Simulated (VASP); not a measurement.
# Na3Y4S8 (a cell with a defect) in VASP: notebook

The runs below take Na3Y4S8 (a cell with a defect) through single point, with PBE.

Everything below comes from runs of VASP 6.6.1. Logs are shortened: lines on timing, memory, paths and dates and some standing lists are left out, and cuts for length are marked.

## (1) The structure

The cell holds a defect, 15 atoms: a = 7.924 Å, b = 7.924 Å, c = 7.009 Å, α = 73.58°, β = 106.42°, γ = 120.00°.

## (2) Single point, PBE

Input file INCAR:

```
SYSTEM = Na3Y4S8
ALGO = Fast
EDIFF = 1E-6
ENCUT = 520
GGA = PE
ISIF = 2
ISMEAR = -1
LASPH = .True.
LCHARG = .True.
LELF = .True.
LREAL = Auto
LVHAR = .True.
LWAVE = .False.
NBANDS = 70
NELM = 60
PREC = Accurate
SIGMA = 0.05
```

Input file KPOINTS:

```
k-points
0
Gamma
  2 2 2
  0 0 0
```

Input file POSCAR:

```
Na3Y4S8
1.0
    7.9239695500      0.0000005800      0.0000002000
   -3.9619852700      6.8623586400     -0.0000001000
   -1.9809926400      1.1437263400      6.6249779500
Y Na S
4 3 8
Direct
    0.2450761486      0.2511076716      0.4858443304
    0.2573840935      0.7449533683      0.5206417363
    0.7511291033      0.2497433551      0.4998679090
    0.7424223437      0.7485635222      0.4969556052
    0.0131560961      0.0094859106      0.0039583525
    0.4910046110     -0.0108311607     -0.0018483230
    0.9201208177      0.5011689841     -0.0015920255
    0.1187481011      0.3700976685      0.7266825716
    0.3794239943      0.1104305628      0.2771630259
    0.1162085393      0.8794789156      0.7304703655
    0.3730598422      0.6242799707      0.2748015166
    0.6071486531      0.3710020396      0.7123877168
    0.8714984511      0.1212258084      0.2615437894
    0.6326438130      0.8831283435      0.7350798748
    0.8903941868      0.6299444384      0.2906017046
```

Potentials or basis: VASP PAW PBE potentials, release 64 (Y_sv, Na_pv, S).

Started as:

```sh
cat potpaw_PBE.64/Y_sv/POTCAR potpaw_PBE.64/Na_pv/POTCAR potpaw_PBE.64/S/POTCAR > POTCAR
mpirun -np 1 vasp_std > vasp.out
```

OUTCAR:

```text
SYSTEM = Na3Y4S8
   EDIFF = 1E-6
   ENCUT = 520
   GGA = PE
   ISIF = 2
   ISMEAR = -1
   LASPH = .True.
   LREAL = Auto
   NELM = 60
   PREC = Accurate

 ion  position               nearest neighbor table
   1  0.245  0.251  0.486-  12 2.68  11 2.71   9 2.74  13 2.74   8 2.75  10 2.79   3 3.94   2 3.94
                             4 3.94   4 3.98   3 3.99   2 4.00
   2  0.257  0.745  0.521-   8 2.71  15 2.72  11 2.72  14 2.73  10 2.75   9 2.75   4 3.88   1 3.94
                             3 3.96   3 3.97   1 4.00   4 4.05
   3  0.751  0.250  0.500-  12 2.70   8 2.72   9 2.73  14 2.73  15 2.75  13 2.75   1 3.94   4 3.94
                             2 3.96   2 3.97   4 3.98   1 3.99
   4  0.742  0.749  0.497-  15 2.68  11 2.71  14 2.73  12 2.74  13 2.77  10 2.77   2 3.88   1 3.94
                             3 3.94   3 3.98   1 3.98   2 4.05
   5  0.013  0.009  0.004-
   6  0.491  0.989  0.998-
   7  0.920  0.501  0.998-  15 2.64  12 2.65
   8  0.119  0.370  0.727-   2 2.71   3 2.72   1 2.75
   9  0.379  0.110  0.277-   3 2.73   1 2.74   2 2.75
  10  0.116  0.879  0.730-   2 2.75   4 2.77   1 2.79
  11  0.373  0.624  0.275-   1 2.71   4 2.71   2 2.72
  12  0.607  0.371  0.712-   7 2.65   1 2.68   3 2.70   4 2.74
  13  0.871  0.121  0.262-   1 2.74   3 2.75   4 2.77
  14  0.633  0.883  0.735-   4 2.73   2 2.73   3 2.73
  15  0.890  0.630  0.291-   7 2.64   4 2.68   2 2.72   3 2.75

  LATTYP: Found a base centered monoclinic cell.
 ALAT       =    13.7247178524
 B/A-ratio  =     0.5773502698
 C/A-ratio  =     0.5106672650
 COS(beta)  =    -0.3263703749

  Lattice vectors:

 A1 = (   3.9619852700,  -6.8623586400,   0.0000001000)
 A2 = (   7.9239695500,   0.0000005800,   0.0000002000)
 A3 = (  -1.9809926400,   1.1437263400,   6.6249779500)

Analysis of symmetry for initial positions (statically):
=====================================================================
 Subroutine PRICEL returns:
 Original cell was already a primitive cell.

 Routine SETGRP: Setting up the symmetry group for a
 base centered monoclinic supercell.

 Subroutine GETGRP returns: Found  1 space group operations
 (whereof  1 operations were pure point group operations)
 out of a pool of  4 trial point group operations.

The static configuration has the point symmetry C_1 .

[... 134 lines left out ...]
   EMIN   =  10.00;   EMAX   =-10.00  energy-range for DOS
   EFERMI =   0.00;   METHOD = LEGACY
   ISMEAR =    -1;   SIGMA  =   0.05  broadening in eV -4-tet -1-fermi 0-gaus
   EFERMI_NEDOS =   21; number of points for ismear=-14 and -15
   IALGO  =     68    algorithm
   IMIX   =      4    mixing-type and parameters
     AMIX     =   0.40;   BMIX     =  1.00
     AMIX_MAG =   1.60;   BMIX_MAG =  1.00
  volume/ion in A,a.u.               =      24.02       162.07
  Fermi-wavevector in a.u.,A,eV,Ry     =   1.112331  2.102001 16.834224  1.237281
  Thomas-Fermi vector in A             =   2.248904
   LORBIT       =      0    0 simple, 1 ext, 2 COOP (PROOUT), +10 PAW based schemes
   GGA     = PE    functional components
   LHFCALC =     F    Hartree Fock is set to
   AEXX    =    0.0000 exact exchange contribution
   IVDW    =     0    specifies the selected vdW correction
   LEPSILON=     F    determine dielectric tensor
   LRPA    =     F    only Hartree local field effects (RPA)
 non-spin polarized calculation
 RMM-DIIS sequential band-by-band and
  energy-cutoff  :      520.00
  volume of cell :      360.25
 maximum number of plane-waves:      9712
 NGX is ok and might be reduce to    60
   NGX = 29   NGY = 29   NGZ = 27

 number of electron     113.0000001 magnetization

 Free energy of the ion-electron system (eV)
  ---------------------------------------------------
  ext. energy  EPLUGINS =         0.00000000
  ---------------------------------------------------
  free energy    TOTEN  =       -88.90544470 eV

  energy without entropy =      -88.85233676  energy(sigma->0) =      -88.87889073

 E-fermi :   1.7393     XC(G=0):  -8.9020

 val. band max:        1.7337852248   @ k =   0.0000   0.0000   0.0000
 cond. band min:       1.7649326679   @ k =   0.0000   0.0000   0.5000
 fundamental gap:      0.0311474430
 Fermi energy:         1.7392837930

 k-point     1 :       0.0000    0.0000    0.0000
  band No.  band energies     occupation
      1     -39.5285      2.00000
      2     -39.5163      2.00000
      3     -39.4267      2.00000
      4     -39.4093      2.00000
      5     -20.5694      2.00000
      6     -20.5659      2.00000
[... 557 lines left out ...]
     67       6.5300      0.00000
     68       6.7193      0.00000
 [bands above 68 left out]

------------------------ aborting loop because EDIFF is reached ----------------------------------------

  FORCE on cell =-STRESS in cart. coord.  units (eV):
  Direction    XX          YY          ZZ          XY          YZ          ZX
  --------------------------------------------------------------------------------------
  -------------------------------------------------------------------------------------
  Total        2.3000189      2.0010592      4.0050060      0.0354826      1.4137272     -0.0664074
  in kB       10.2291918      8.8995871     17.8120165      0.1578068      6.2874641     -0.2953430
  external PRESSURE =      12.3135985 kB  Pullay stress =       0.0000000 kB

 VOLUME and BASIS-vectors are now :
 -----------------------------------------------------------------------------
  energy-cutoff  :      520.00
  volume of cell :      360.25
      direct lattice vectors                 reciprocal lattice vectors
     7.923969550  0.000000580  0.000000200     0.126199368  0.072861252  0.025157320
    -3.961985270  6.862358640 -0.000000100    -0.000000010  0.145722486 -0.025157316
    -1.980992640  1.143726340  6.624977950    -0.000000004 -0.000000000  0.150943897

 POSITION                                       TOTAL-FORCE (eV/Angst)
 -----------------------------------------------------------------------------------
     -0.01536      2.27886      3.21871        -0.021345      0.015451      0.048517
     -1.94338      5.70761      3.44924        -0.051434     -0.010747     -0.033133
      3.97221      2.28554      3.31161        -0.066180      0.008862     -0.035299
      1.93267      5.70529      3.29232        -0.023503     -0.012411      0.023778
      0.05882      0.06962      0.02622        -0.049401     -0.025938     -0.010584
     -2.00570      7.92964      6.61273        -0.016297      0.028496      0.010525
      3.32755      4.58111      6.61443         0.571794      0.003480     -0.003724
     -1.96492      3.37087      4.81426        -0.077540      0.015501      0.004332
      2.01996      1.07481      1.83620        -0.071962      0.001731      0.013688
     -4.01071      6.87076      4.83935        -0.023310     -0.012812     -0.002146
     -0.06165      4.59833      1.82055        -0.035072     -0.026656      0.000806
      1.92989      3.36073      4.71955        -0.014237      0.057100      0.081404
      5.90732      1.13103      1.73272        -0.003577      0.004681      0.038984
      0.05792      6.90107      4.86989        -0.062725     -0.000552     -0.050575
      3.98395      4.65527      1.92523        -0.055212     -0.046186     -0.086573
 -----------------------------------------------------------------------------------
    total drift:                               -0.000599     -0.000005      0.001345

  FREE ENERGIE OF THE ION-ELECTRON SYSTEM (eV)
  ---------------------------------------------------
  free  energy   TOTEN  =       -88.9054447048 eV

  energy  without entropy=      -88.8523367611  energy(sigma->0) =      -88.87889073
```

Run time: 6.8 min. Hardware: 1 thread of Intel Xeon Platinum 8488C (Sapphire Rapids), shared host; peak memory 0.49 GiB.

Results:

- Free energy: -88.9054 eV
- Pressure: 1.2 GPa
- Largest force: 0.572 eV/Å
- Band gap on the k mesh: none (metal or under the smearing width)

Forces in eV/Å, atoms in the order of the input:
```
Y   -0.021  0.015  0.049
Y   -0.051 -0.011 -0.033
Y   -0.066  0.009 -0.035
Y   -0.024 -0.012  0.024
Na  -0.049 -0.026 -0.011
Na  -0.016  0.028  0.011
Na   0.572  0.003 -0.004
S   -0.078  0.016  0.004
S   -0.072  0.002  0.014
S   -0.023 -0.013 -0.002
S   -0.035 -0.027  0.001
S   -0.014  0.057  0.081
S   -0.004  0.005  0.039
S   -0.063 -0.001 -0.051
S   -0.055 -0.046 -0.087
```

Stress tensor (GPa, compression positive):
```
 1.02  0.02 -0.03
 0.02  0.89  0.63
-0.03  0.63  1.78
```

Caveat: the k mesh is coarse (spacing up to 0.47 Å⁻¹), so the values aren't converged.

## (3) Single point, PBE

Input file INCAR:

```
  ALGO = Fast
  EDIFF = 1E-6
  ENCUT = 520
  GGA = PE
  ISIF = 2
  ISMEAR = -1
  LASPH = T
  LCHARG = F
  LREAL = Auto
  LWAVE = F
  NBANDS = 70
  NELM = 60
  PREC = Accurate
  SIGMA = 0.05
```

Input file KPOINTS:

```
k-points
0
Gamma
  2 2 2
```

Input file POSCAR:

```
Na3Y4S8
1.0
    7.9239695500      0.0000005800      0.0000002000
   -3.9619852700      6.8623586400     -0.0000001000
   -1.9809926400      1.1437263400      6.6249779500
Y Na S
4 3 8
Direct
    0.2522129360      0.2515766947      0.5008849840
    0.2521780972      0.7461691417      0.5100788334
    0.7468024111      0.2515452948      0.4916897687
    0.7467811004      0.7461419783      0.5008818067
   -0.0005230500     -0.0011471484      0.0008840784
    0.4994990043     -0.0011355545      0.0008798369
    0.9995003809      0.4988472613      0.0008879803
    0.1141679049      0.3723976583      0.7263535140
    0.3730302371      0.1135274611      0.2754099637
    0.1201042770      0.8782471438      0.7325056929
    0.3768334241      0.6215224579      0.2769130706
    0.6221577551      0.3761975802      0.7248612674
    0.8788818273      0.1194690049      0.2692692488
    0.6259444525      0.8841778471      0.7263495818
    0.8848147402      0.6253104932      0.2754099560
```

Potentials or basis: VASP PAW PBE potentials, release 64 (Y_sv, Na_pv, S).

Started as:

```sh
cat potpaw_PBE.64/Y_sv/POTCAR potpaw_PBE.64/Na_pv/POTCAR potpaw_PBE.64/S/POTCAR > POTCAR
mpirun -np 1 vasp_std > vasp.out
```

OUTCAR:

```text
EDIFF = 1E-6
   ENCUT = 520
   GGA = PE
   ISIF = 2
   ISMEAR = -1
   LASPH = T
   LREAL = Auto
   NELM = 60
   PREC = Accurate

 ion  position               nearest neighbor table
   1  0.252  0.252  0.501-  11 2.72  12 2.72   8 2.74   9 2.74  13 2.76  10 2.76   4 3.92   3 3.94
                             2 3.94   2 3.99   3 3.99   4 4.01
   2  0.252  0.746  0.510-  11 2.72  14 2.73   8 2.73   9 2.74  15 2.74  10 2.75   1 3.94   4 3.94
                             3 3.96   3 3.96   4 3.99   1 3.99
   3  0.747  0.252  0.492-  12 2.72  15 2.73   9 2.73  14 2.74   8 2.74  13 2.75   1 3.94   4 3.94
                             2 3.96   2 3.96   4 3.99   1 3.99
   4  0.747  0.746  0.501-  11 2.72  12 2.72  15 2.74  14 2.74  13 2.76  10 2.76   1 3.92   3 3.94
                             2 3.94   2 3.99   3 3.99   1 4.01
   5  0.999  0.999  0.001-
   6  0.499  0.999  0.001-
   7  1.000  0.499  0.001-
   8  0.114  0.372  0.726-   2 2.73   1 2.74   3 2.74
   9  0.373  0.114  0.275-   3 2.73   1 2.74   2 2.74
  10  0.120  0.878  0.733-   2 2.75   4 2.76   1 2.76
  11  0.377  0.622  0.277-   1 2.72   4 2.72   2 2.72
  12  0.622  0.376  0.725-   1 2.72   4 2.72   3 2.72
  13  0.879  0.119  0.269-   3 2.75   4 2.76   1 2.76
  14  0.626  0.884  0.726-   2 2.73   4 2.74   3 2.74
  15  0.885  0.625  0.275-   3 2.73   4 2.74   2 2.74

  LATTYP: Found a base centered monoclinic cell.
 ALAT       =    13.7247178524
 B/A-ratio  =     0.5773502698
 C/A-ratio  =     0.5106672650
 COS(beta)  =    -0.3263703749

  Lattice vectors:

 A1 = (   3.9619852700,  -6.8623586400,   0.0000001000)
 A2 = (   7.9239695500,   0.0000005800,   0.0000002000)
 A3 = (  -1.9809926400,   1.1437263400,   6.6249779500)

Analysis of symmetry for initial positions (statically):
=====================================================================
 Subroutine PRICEL returns:
[... 167 lines left out ...]
 maximum number of plane-waves:      9712
 NGX is ok and might be reduce to    60
   NGX = 29   NGY = 29   NGZ = 27

 number of electron     113.0000019 magnetization

 Free energy of the ion-electron system (eV)
  ---------------------------------------------------
  ext. energy  EPLUGINS =         0.00000000
  ---------------------------------------------------
  free energy    TOTEN  =       -89.13416849 eV

  energy without entropy =      -89.08389445  energy(sigma->0) =      -89.10903147

 E-fermi :   1.7372     XC(G=0):  -8.9124

 val. band max:        1.6556574854   @ k =   0.5000   0.5000   0.0000
 cond. band min:       1.7453298663   @ k =   0.0000   0.0000   0.0000
 fundamental gap:      0.0896723809
 Fermi energy:         1.7372225431

 k-point     1 :       0.0000    0.0000    0.0000
  band No.  band energies     occupation
      1     -39.5672      2.00000
      2     -39.5598      2.00000
      3     -39.4259      2.00000
      4     -39.4192      2.00000
      5     -20.5072      2.00000
      6     -20.4975      2.00000
[... 557 lines left out ...]
     67       6.5586      0.00000
     68       6.5792      0.00000
 [bands above 68 left out]

------------------------ aborting loop because EDIFF is reached ----------------------------------------

  FORCE on cell =-STRESS in cart. coord.  units (eV):
  Direction    XX          YY          ZZ          XY          YZ          ZX
  --------------------------------------------------------------------------------------
  -------------------------------------------------------------------------------------
  Total        1.2944841      1.4072202      2.1993430      0.1020290      0.0229089     -0.0381258
  in kB        5.7571378      6.2585245      9.7814420      0.4537679      0.1018861     -0.1695621
  external PRESSURE =       7.2657014 kB  Pullay stress =       0.0000000 kB

 VOLUME and BASIS-vectors are now :
 -----------------------------------------------------------------------------
  energy-cutoff  :      520.00
  volume of cell :      360.25
      direct lattice vectors                 reciprocal lattice vectors
     7.923969550  0.000000580  0.000000200     0.126199368  0.072861252  0.025157320
    -3.961985270  6.862358640 -0.000000100    -0.000000010  0.145722486 -0.025157316
    -1.980992640  1.143726340  6.624977950    -0.000000004 -0.000000000  0.150943897

 POSITION                                       TOTAL-FORCE (eV/Angst)
 -----------------------------------------------------------------------------------
      0.00953      2.29929      3.31835        -0.000248     -0.000413      0.000197
     -1.96852      5.70387      3.37926         0.000991     -0.000437     -0.001968
      3.94699      2.28855      3.25743        -0.000786     -0.000198      0.003047
      1.96902      5.69317      3.31833        -0.000025      0.000082      0.000325
      3.96063      6.85550      0.00586         0.000118      0.000074      0.000190
     -0.00121      6.85557      0.00583        -0.000106      0.000025      0.000264
      5.94183      3.42428      0.00588        -0.000110      0.000220      0.000159
     -2.00967      3.38628      4.81208         0.001649      0.001052     -0.003268
      1.96050      1.09406      1.82458        -0.000112      0.001520      0.003539
     -3.97899      6.86463      4.85283        -0.000796      0.000072     -0.003101
     -0.02501      4.58182      1.83454         0.001611     -0.001528      0.004467
      2.00352      3.41065      4.80219        -0.002090      0.000001     -0.004574
      5.95748      1.12781      1.78390         0.000520     -0.000126      0.002260
      0.01797      6.89829      4.81205        -0.000062     -0.001015     -0.004084
      3.98819      4.60610      1.82459        -0.000555      0.000670      0.002548
 -----------------------------------------------------------------------------------
    total drift:                               -0.000694      0.000965     -0.006732

  FREE ENERGIE OF THE ION-ELECTRON SYSTEM (eV)
  ---------------------------------------------------
  free  energy   TOTEN  =       -89.1341684886 eV

  energy  without entropy=      -89.0838944505  energy(sigma->0) =      -89.10903147
```

OSZICAR:

```text
N       E                     dE             d eps       ncg     rms          rms(c)
DAV:   1     0.957006198246E+03    0.95701E+03   -0.52349E+04  1168   0.156E+03
DAV:   2     0.250738005850E+02   -0.93193E+03   -0.89098E+03  1272   0.399E+02
DAV:   3    -0.861587852021E+02   -0.11123E+03   -0.10928E+03  1428   0.130E+02
[... 17 lines left out ...]
RMM:  21    -0.891341631262E+02   -0.15683E-04   -0.15100E-04  1925   0.223E-02    0.497E-02
RMM:  22    -0.891341646207E+02   -0.14946E-05   -0.53995E-05  1793   0.159E-02    0.303E-02
RMM:  23    -0.891341671093E+02   -0.24886E-05   -0.32300E-05  1672   0.108E-02    0.198E-02
RMM:  24    -0.891341680136E+02   -0.90431E-06   -0.13424E-05  1406   0.822E-03    0.150E-02
RMM:  25    -0.891341684886E+02   -0.47499E-06   -0.75711E-06  1156   0.621E-03
   1 F= -.89134168E+02 E0= -.89109031E+02  d E =-.502740E-01
```

Run time: 7.2 min. Hardware: 1 thread of Intel Xeon Platinum 8488C (Sapphire Rapids), shared host; peak memory 0.49 GiB.

What came out:

```yaml
Free_energy: -89.1342 eV
Pressure: 0.7 GPa
Largest_force: 0.005 eV/Å
Band_gap_on_the_k_mesh: none (metal or under the smearing width)
```

Forces in eV/Å, atoms in the order of the input:
```
Y    0.000  0.000  0.000
Y    0.001  0.000 -0.002
Y   -0.001  0.000  0.003
Y    0.000  0.000  0.000
Na   0.000  0.000  0.000
Na   0.000  0.000  0.000
Na   0.000  0.000  0.000
S    0.002  0.001 -0.003
S    0.000  0.002  0.004
S   -0.001  0.000 -0.003
S    0.002 -0.002  0.004
S   -0.002  0.000 -0.005
S    0.001  0.000  0.002
S    0.000 -0.001 -0.004
S   -0.001  0.001  0.003
```

Stress tensor (GPa, compression positive):
```
 0.58  0.05 -0.02
 0.05  0.63  0.01
-0.02  0.01  0.98
```

Levels at points of the mesh, in eV from the Fermi level:
```tsv
k point	band 54	band 55	band 56	band 57	band 58	band 59	band 60	band 61
(0.00, 0.00, 0.00)	-0.53	0.01	0.11	0.12	2.51	2.91	2.95	3.65
(0.50, 0.00, 0.00)	-0.40	-0.32	-0.18	-0.14	3.25	3.27	3.83	3.86
(0.00, 0.50, 0.00)	-0.40	-0.32	-0.18	-0.14	3.25	3.27	3.83	3.86
(0.50, 0.50, 0.00)	-0.47	-0.27	-0.24	-0.08	3.13	3.31	4.03	4.04
(0.00, 0.00, 0.50)	-0.63	-0.56	0.02	0.03	2.50	2.54	2.93	3.68
(0.50, 0.00, 0.50)	-0.46	-0.42	-0.37	-0.26	3.02	3.06	3.82	3.88
(0.00, 0.50, 0.50)	-0.46	-0.42	-0.37	-0.26	3.02	3.06	3.82	3.88
(0.50, 0.50, 0.50)	-0.47	-0.36	-0.34	-0.21	2.94	3.18	3.68	3.69
```

Caveat: the k mesh is coarse (spacing up to 0.47 Å⁻¹), so the values aren't converged.
